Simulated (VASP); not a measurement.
**CO2 on the (1 0 0) face of TiN**

Aim: how strongly CO2 binds to the (1 0 0) face of TiN, and how it shifts the vacuum level. The molecule starts over a hollow site, donor.

Calculated with VASP 6.6.1; RPBE with D3; plane waves and PAW (O, C), in the first sound run; inputs show where later runs differ.

The database entry behind the starting cell is an old determination (1939), so it need not match the best structure at ambient conditions.

**1. Starting point**

The cell holds 3 atoms: 2 O and 1 C. Cell: a = 11.000 Å, b = 11.500 Å, c = 15.000 Å, α = 90.0°, β = 90.0°, γ = 90.0°. Vacuum lies along a, b and c.

As a file:

```xyz
3
Lattice="11.0000 0.0000 0.0000 0.0000 11.5000 0.0000 0.0000 0.0000 15.0000" Properties=species:S:1:pos:R:3
O     5.5000    5.7500    8.7375
O     5.5000    5.7500    6.2625
C     5.5000    5.7500    7.5000
```

**2. The free molecule**

The adsorption energy needs the molecule on its own, relaxed in a large box with the same cutoff and functional.

INCAR

```
SYSTEM = CO2
PREC = Normal
ENCUT = 400
EDIFF = 1E-05
NELM = 120
ISMEAR = 0
SIGMA = 0.01
LREAL = Auto
ALGO = Fast
GGA = RP
IVDW = 11
NBANDS = 14
LORBIT = 11
LWAVE = .FALSE.
LCHARG = .FALSE.
IBRION = 2
NSW = 40
ISIF = 2
EDIFFG = -0.03
POTIM = 0.4
MAXMIX = 40
ISYM = 0
```

POSCAR

```
CO2
1.0
   11.0000000000      0.0000000000      0.0000000000
    0.0000000000     11.5000000000      0.0000000000
    0.0000000000      0.0000000000     15.0000000000
O C
2 1
Direct
    0.5000000000      0.5000000000      0.5825000000
    0.5000000000      0.5000000000      0.4175000000
    0.5000000000      0.5000000000      0.5000000000
```

KPOINTS

```
Automatic mesh
0
Gamma
1 1 1
0 0 0
```

PAW data sets: O and C (PBE family, release 64).

Started as:

```console
$ export OMP_NUM_THREADS=5
$ mpirun -np 1 vasp_gam
```

The log of the run:

```text
[banner, memory and clock lines left out]
running    1 mpi-ranks, on    1 nodes
 distrk:  each k-point on    1 cores,    1 groups
 distr:  one band on    1 cores,    1 groups
 Offloading initialized ...    1 GPUs detected
 POSCAR found type information on POSCAR O C
 POSCAR found :  2 types and       3 ions
|                                                                             |
|               ----> ADVICE to this user running VASP <----                  |
|                                                                             |
|     You have a (more or less) 'small supercell' and for smaller cells       |
|     it is recommended to use the reciprocal-space projection scheme!        |
|     The real-space optimization is not efficient for small cells and it     |
|     is also less accurate ...                                               |
|     Therefore, set LREAL=.FALSE. in the INCAR file.                         |
|                                                                             |

|                                                                             |
|               ----> ADVICE to this user running VASP <----                  |
|                                                                             |
|     You enforced a specific xc type in the INCAR file but a different       |
|     [... a line on the potential file left out ...]
|     I HOPE YOU KNOW WHAT YOU ARE DOING!                                     |
|                                                                             |

 LDA part: xc-table for (Slater+PW92), standard interpolation
 POSCAR, INCAR and KPOINTS ok, starting setup
 FFT: planning ... GRIDC
 FFT: planning ... GRID_SOFT
 FFT: planning ... GRID
 WAVECAR not read
 entering main loop
       N       E                     dE             d eps       ncg     rms          rms(c)
DAV:   1     0.132906115217E+03    0.13291E+03   -0.39129E+03    44   0.505E+02
DAV:   2     0.253509244992E+02   -0.10756E+03   -0.10369E+03    56   0.113E+02
DAV:   3    -0.204590374582E+02   -0.45810E+02   -0.45432E+02    40   0.990E+01
DAV:   4    -0.233849069731E+02   -0.29259E+01   -0.29040E+01    40   0.285E+01
DAV:   5    -0.234380755699E+02   -0.53169E-01   -0.52845E-01    34   0.400E+00    0.874E+00
RMM:   6    -0.221563434435E+02    0.12817E+01   -0.41407E+00    28   0.130E+01    0.396E+00
RMM:   7    -0.220546631192E+02    0.10168E+00   -0.24260E-01    28   0.319E+00    0.239E+00
RMM:   8    -0.220261100051E+02    0.28553E-01   -0.24417E-01    28   0.313E+00    0.542E-01
RMM:   9    -0.220186101271E+02    0.74999E-02   -0.29648E-02    28   0.118E+00    0.217E-01
RMM:  10    -0.220214422273E+02   -0.28321E-02   -0.79649E-03    28   0.537E-01    0.671E-02
RMM:  11    -0.220225775513E+02   -0.11353E-02   -0.13445E-03    30   0.203E-01    0.388E-02
RMM:  12    -0.220244750043E+02   -0.18975E-02   -0.24792E-04    28   0.103E-01    0.198E-02
RMM:  13    -0.220269178162E+02   -0.24428E-02   -0.65367E-04    28   0.138E-01    0.220E-02
RMM:  14    -0.220275038181E+02   -0.58600E-03   -0.24620E-04    26   0.728E-02    0.103E-02
RMM:  15    -0.220280637629E+02   -0.55994E-03   -0.19886E-04    26   0.563E-02    0.106E-02
RMM:  16    -0.220282349191E+02   -0.17116E-03   -0.33769E-05    24   0.312E-02    0.113E-02
RMM:  17    -0.220283500272E+02   -0.11511E-03   -0.22255E-05    23   0.266E-02    0.319E-03
RMM:  18    -0.220284062525E+02   -0.56225E-04   -0.34359E-06    20   0.116E-02    0.165E-03
RMM:  19    -0.220284249865E+02   -0.18734E-04   -0.10992E-06    17   0.576E-03    0.768E-04
RMM:  20    -0.220284349502E+02   -0.99637E-05   -0.92990E-08    13   0.407E-03
   1 F= -.22048396E+02 E0= -.22048396E+02  d E =-.220484E+02
 curvature:   0.00 expect dE= 0.000E+00 dE for cont linesearch  0.000E+00
 trial: gam= 0.00000 g(F)=  0.166E+01 g(S)=  0.000E+00 ort = 0.000E+00 (trialstep = 0.100E+01)
 search vector abs. value=  0.166E+01
 bond charge predicted
       N       E                     dE             d eps       ncg     rms          rms(c)
DAV:   1    -0.201269963842E+02    0.19014E+01   -0.35823E+02    28   0.163E+02    0.682E+00
RMM:   2    -0.203297891155E+02   -0.20279E+00   -0.70735E+00    28   0.230E+01    0.418E+00
RMM:   3    -0.204994713936E+02   -0.16968E+00   -0.92729E-01    28   0.830E+00    0.305E+00
RMM:   4    -0.202973326470E+02    0.20214E+00   -0.54060E-01    28   0.526E+00    0.106E+00
RMM:   5    -0.203014877254E+02   -0.41551E-02   -0.27530E-01    28   0.391E+00    0.825E-01
RMM:   6    -0.203129976571E+02   -0.11510E-01   -0.39478E-02    28   0.160E+00    0.954E-01
RMM:   7    -0.203011032917E+02    0.11894E-01   -0.15029E-02    28   0.927E-01    0.265E-01
RMM:   8    -0.203014712312E+02   -0.36794E-03   -0.84085E-03    28   0.704E-01    0.158E-01
RMM:   9    -0.203023041292E+02   -0.83290E-03   -0.94020E-04    28   0.244E-01    0.134E-01
RMM:  10    -0.203026278319E+02   -0.32370E-03   -0.50263E-04    28   0.179E-01    0.629E-02
RMM:  11    -0.203034430648E+02   -0.81523E-03   -0.66963E-04    28   0.172E-01    0.110E-01
RMM:  12    -0.203034765910E+02   -0.33526E-04   -0.40787E-04    28   0.160E-01    0.484E-02
RMM:  13    -0.203035108721E+02   -0.34281E-04   -0.69559E-05    28   0.733E-02    0.631E-02
RMM:  14    -0.203035782114E+02   -0.67339E-04   -0.30459E-04    28   0.126E-01    0.287E-02
RMM:  15    -0.203036665837E+02   -0.88372E-04   -0.31779E-05    25   0.459E-02    0.362E-02
RMM:  16    -0.203036712181E+02   -0.46344E-05   -0.10913E-05    20   0.242E-02
   2 F= -.20313857E+02 E0= -.20313857E+02  d E =0.173454E+01
[... from here on, the cycles between the ionic steps are left out ...]
   3 F= -.22327899E+02 E0= -.22327899E+02  d E =-.279504E+00
   4 F= -.22328184E+02 E0= -.22328184E+02  d E =-.279788E+00
   5 F= -.22328183E+02 E0= -.22328183E+02  d E =0.964485E-06
   6 F= -.22328186E+02 E0= -.22328186E+02  d E =-.175400E-05
   7 F= -.22328187E+02 E0= -.22328187E+02  d E =-.159698E-05
   8 F= -.22328187E+02 E0= -.22328187E+02  d E =-.168306E-05
   9 F= -.22328188E+02 E0= -.22328188E+02  d E =-.199301E-05
  10 F= -.22328188E+02 E0= -.22328188E+02  d E =-.242225E-05
  11 F= -.22328189E+02 E0= -.22328189E+02  d E =-.319006E-05
 curvature:  -0.01 expect dE=-0.696E-06 dE for cont linesearch -0.693E-06
 ZBRENT: increasing intervall
 opt :   0.0453  next Energy=   -22.328190 (dE=-0.462E-05)
 bond charge predicted
       N       E                     dE             d eps       ncg     rms          rms(c)
DAV:   1    -0.223102863900E+02   -0.26370E-05   -0.72228E-06    20   0.239E-02    0.104E-03
RMM:   2    -0.223102862815E+02    0.10847E-06   -0.31766E-07    14   0.579E-03
  12 F= -.22328190E+02 E0= -.22328190E+02  d E =-.447757E-05
 curvature:  -0.02 expect dE=-0.111E-05 dE for cont linesearch -0.109E-05
 trial: gam=-0.11499 g(F)=  0.491E-04 g(S)=  0.000E+00 ort = 0.566E-04 (trialstep = 0.945E-02)
 search vector abs. value=  0.370E-04
 reached required accuracy - stopping structural energy minimisation
```

Elapsed: 34 s, on 1 × NVIDIA H100 80GB HBM3, 81559 MiB with 1 MPI rank of AMD EPYC 7R13 (Zen 3), card shared with another run, shared host; peak memory 1.9 GiB.

The logs omit lines about the potential files and the build; timing stands in the text.

From OUTCAR (step 2):

```text
ion  position               nearest neighbor table
   1  0.500  0.500  0.583-   3 1.24
   2  0.500  0.500  0.417-   3 1.24
   3  0.500  0.500  0.500-   1 1.24   2 1.24

 Found      1 irreducible k-points:

   k-points           NKPTS =      1   k-points in BZ     NKDIM =      1   number of bands    NBANDS=     14

   dimension x,y,z NGX =    54 NGY =   56 NGZ =   80
   dimension x,y,z NGXF=   108 NGYF=  112 NGZF=  160

   ENCUT  =  400.0 eV  29.40 Ry    5.42 a.u.  17.94 18.75 24.46*2*pi/ulx,y,z

   NELECT =      16.0000    total number of electrons

 k-points in reciprocal lattice and weights: Automatic mesh
   0.00000000  0.00000000  0.00000000       1.000

 Edisp (eV)   -0.01790

 average (electrostatic) potential at core
       1 -82.7649       2 -82.7643       3 -63.7536

 E-fermi :  -8.8573

 k-point     1 :       0.0000    0.0000    0.0000
  band No.  band energies     occupation
    ...
      4     -12.4550      2.00000
      5     -12.4367      2.00000
      6     -12.4360      2.00000
      7      -8.9144      2.00000
      8      -8.9133      2.00000
      9      -1.0265      0.00000
     10      -0.4941      0.00000
     11      -0.4935      0.00000
     12       0.2558      0.00000
     13       0.4844      0.00000
    ...

 Edisp (eV)   -0.01790

  Total      -1.47121    -1.41798    -1.14913     0.00000     0.00000     0.00000
  in kB      -1.24223    -1.19729    -0.97028     0.00000     0.00000     0.00000
  external pressure =       -1.14 kB  Pullay stress =        0.00 kB

  energy-cutoff  :      400.00
  volume of cell :     1897.50
      direct lattice vectors                 reciprocal lattice vectors
    11.000000000  0.000000000  0.000000000     0.090909091  0.000000000  0.000000000
     0.000000000 11.500000000  0.000000000     0.000000000  0.086956522  0.000000000
     0.000000000  0.000000000 15.000000000     0.000000000  0.000000000  0.066666667

 POSITION                                       TOTAL-FORCE (eV/Angst)
 -----------------------------------------------------------------------------------
      5.49998      5.74999      8.68131        -0.000002      0.000009     -0.021800
      5.50002      5.75001      6.31867        -0.000002      0.000015      0.027627
      5.50000      5.75000      7.50002         0.000003     -0.000024     -0.005826
 -----------------------------------------------------------------------------------
    total drift:                               -0.000000     -0.000000      0.000222

  FREE ENERGIE OF THE ION-ELECTRON SYSTEM (eV)
  ---------------------------------------------------
  free  energy   TOTEN  =       -22.3281899938 eV

  energy  without entropy=      -22.3281899938  energy(sigma->0) =      -22.32818999

 reached required accuracy - stopping structural energy minimisation

 total charge
# of ion       s       p       d       tot
------------------------------------------
    1        1.636   3.538   0.000   5.174
    2        1.636   3.538   0.000   5.174
    3        0.939   1.787   0.000   2.725
--------------------------------------------------
tot          4.211   8.862   0.000  13.073
```

CONTCAR:

```
CO2
    1.000000000000000
    11.0000000000000000    0.0000000000000000    0.0000000000000000
     0.0000000000000000   11.5000000000000000    0.0000000000000000
     0.0000000000000000    0.0000000000000000   15.0000000000000000
  O               C
     2     1
Direct
     0.4999982960882542    0.4999993090872994    0.5787539821817894
     0.5000017157258916    0.5000005795537550    0.4212445181758125
     0.4999999881858541    0.5000001113589456    0.5000014996423980
```

The PAW data sets were made with PBE, which is usual practice but a small mismatch for other functionals.

Step by step:

```tsv
step	energy less that of the first step (eV)	largest force (eV/Å)
1	0.0000	4.6385
2	1.7345	18.8929
3	-0.2795	0.1705
4	-0.2798	0.0459
5	-0.2798	0.0387
6	-0.2798	0.0332
7	-0.2798	0.0348
8	-0.2798	0.0339
9	-0.2798	0.0348
10	-0.2798	0.0336
11	-0.2798	0.0320
12	-0.2798	0.0276
```

The atoms that moved most (Å):

```tsv
atom	dx	dy	dz	length
O1	0.000	0.000	-0.056	0.056
O2	0.000	0.000	0.056	0.056
```

Final coordinates:

```xyz
3
Lattice="11.0000 0.0000 0.0000 0.0000 11.5000 0.0000 0.0000 0.0000 15.0000" Properties=species:S:1:pos:R:3
O     5.5000    5.7500    8.6813
O     5.5000    5.7500    6.3187
C     5.5000    5.7500    7.5000
```

Numbers from this step:

| Quantity | Value |
| --- | --- |
| electronic cycles | 68 |
| electrons | 16 |
| free energy (TOTEN) | -22.33 eV |
| gap between the highest filled and lowest empty level | 7.887 eV |

The run ended after 12 ionic steps, 0.280 eV below its first step, once the forces on the free atoms met EDIFFG = -0.03.

Energy at zero smearing: -22.32819 eV.

(Continued in part 2 of 5.)

[Lines on the potential files, build, host, timing and source positions are cut from VASP's logs without a mark.]

[Logs are printed without paths, hosts, clocks, repeated set-up lines and the standing remarks that a program may print on its own settings, such as how far it seeks lower states.]

[Hosts, paths, dates, database ids (printed as entryN), source tags and the programs' standing remarks are cut or masked in the printed files.]

[Runs that stopped without an error message from VASP are left out.]

[In band tables of VASP the shares of atoms and orbitals are scaled to a sum of 1 inside the atoms' spheres.]
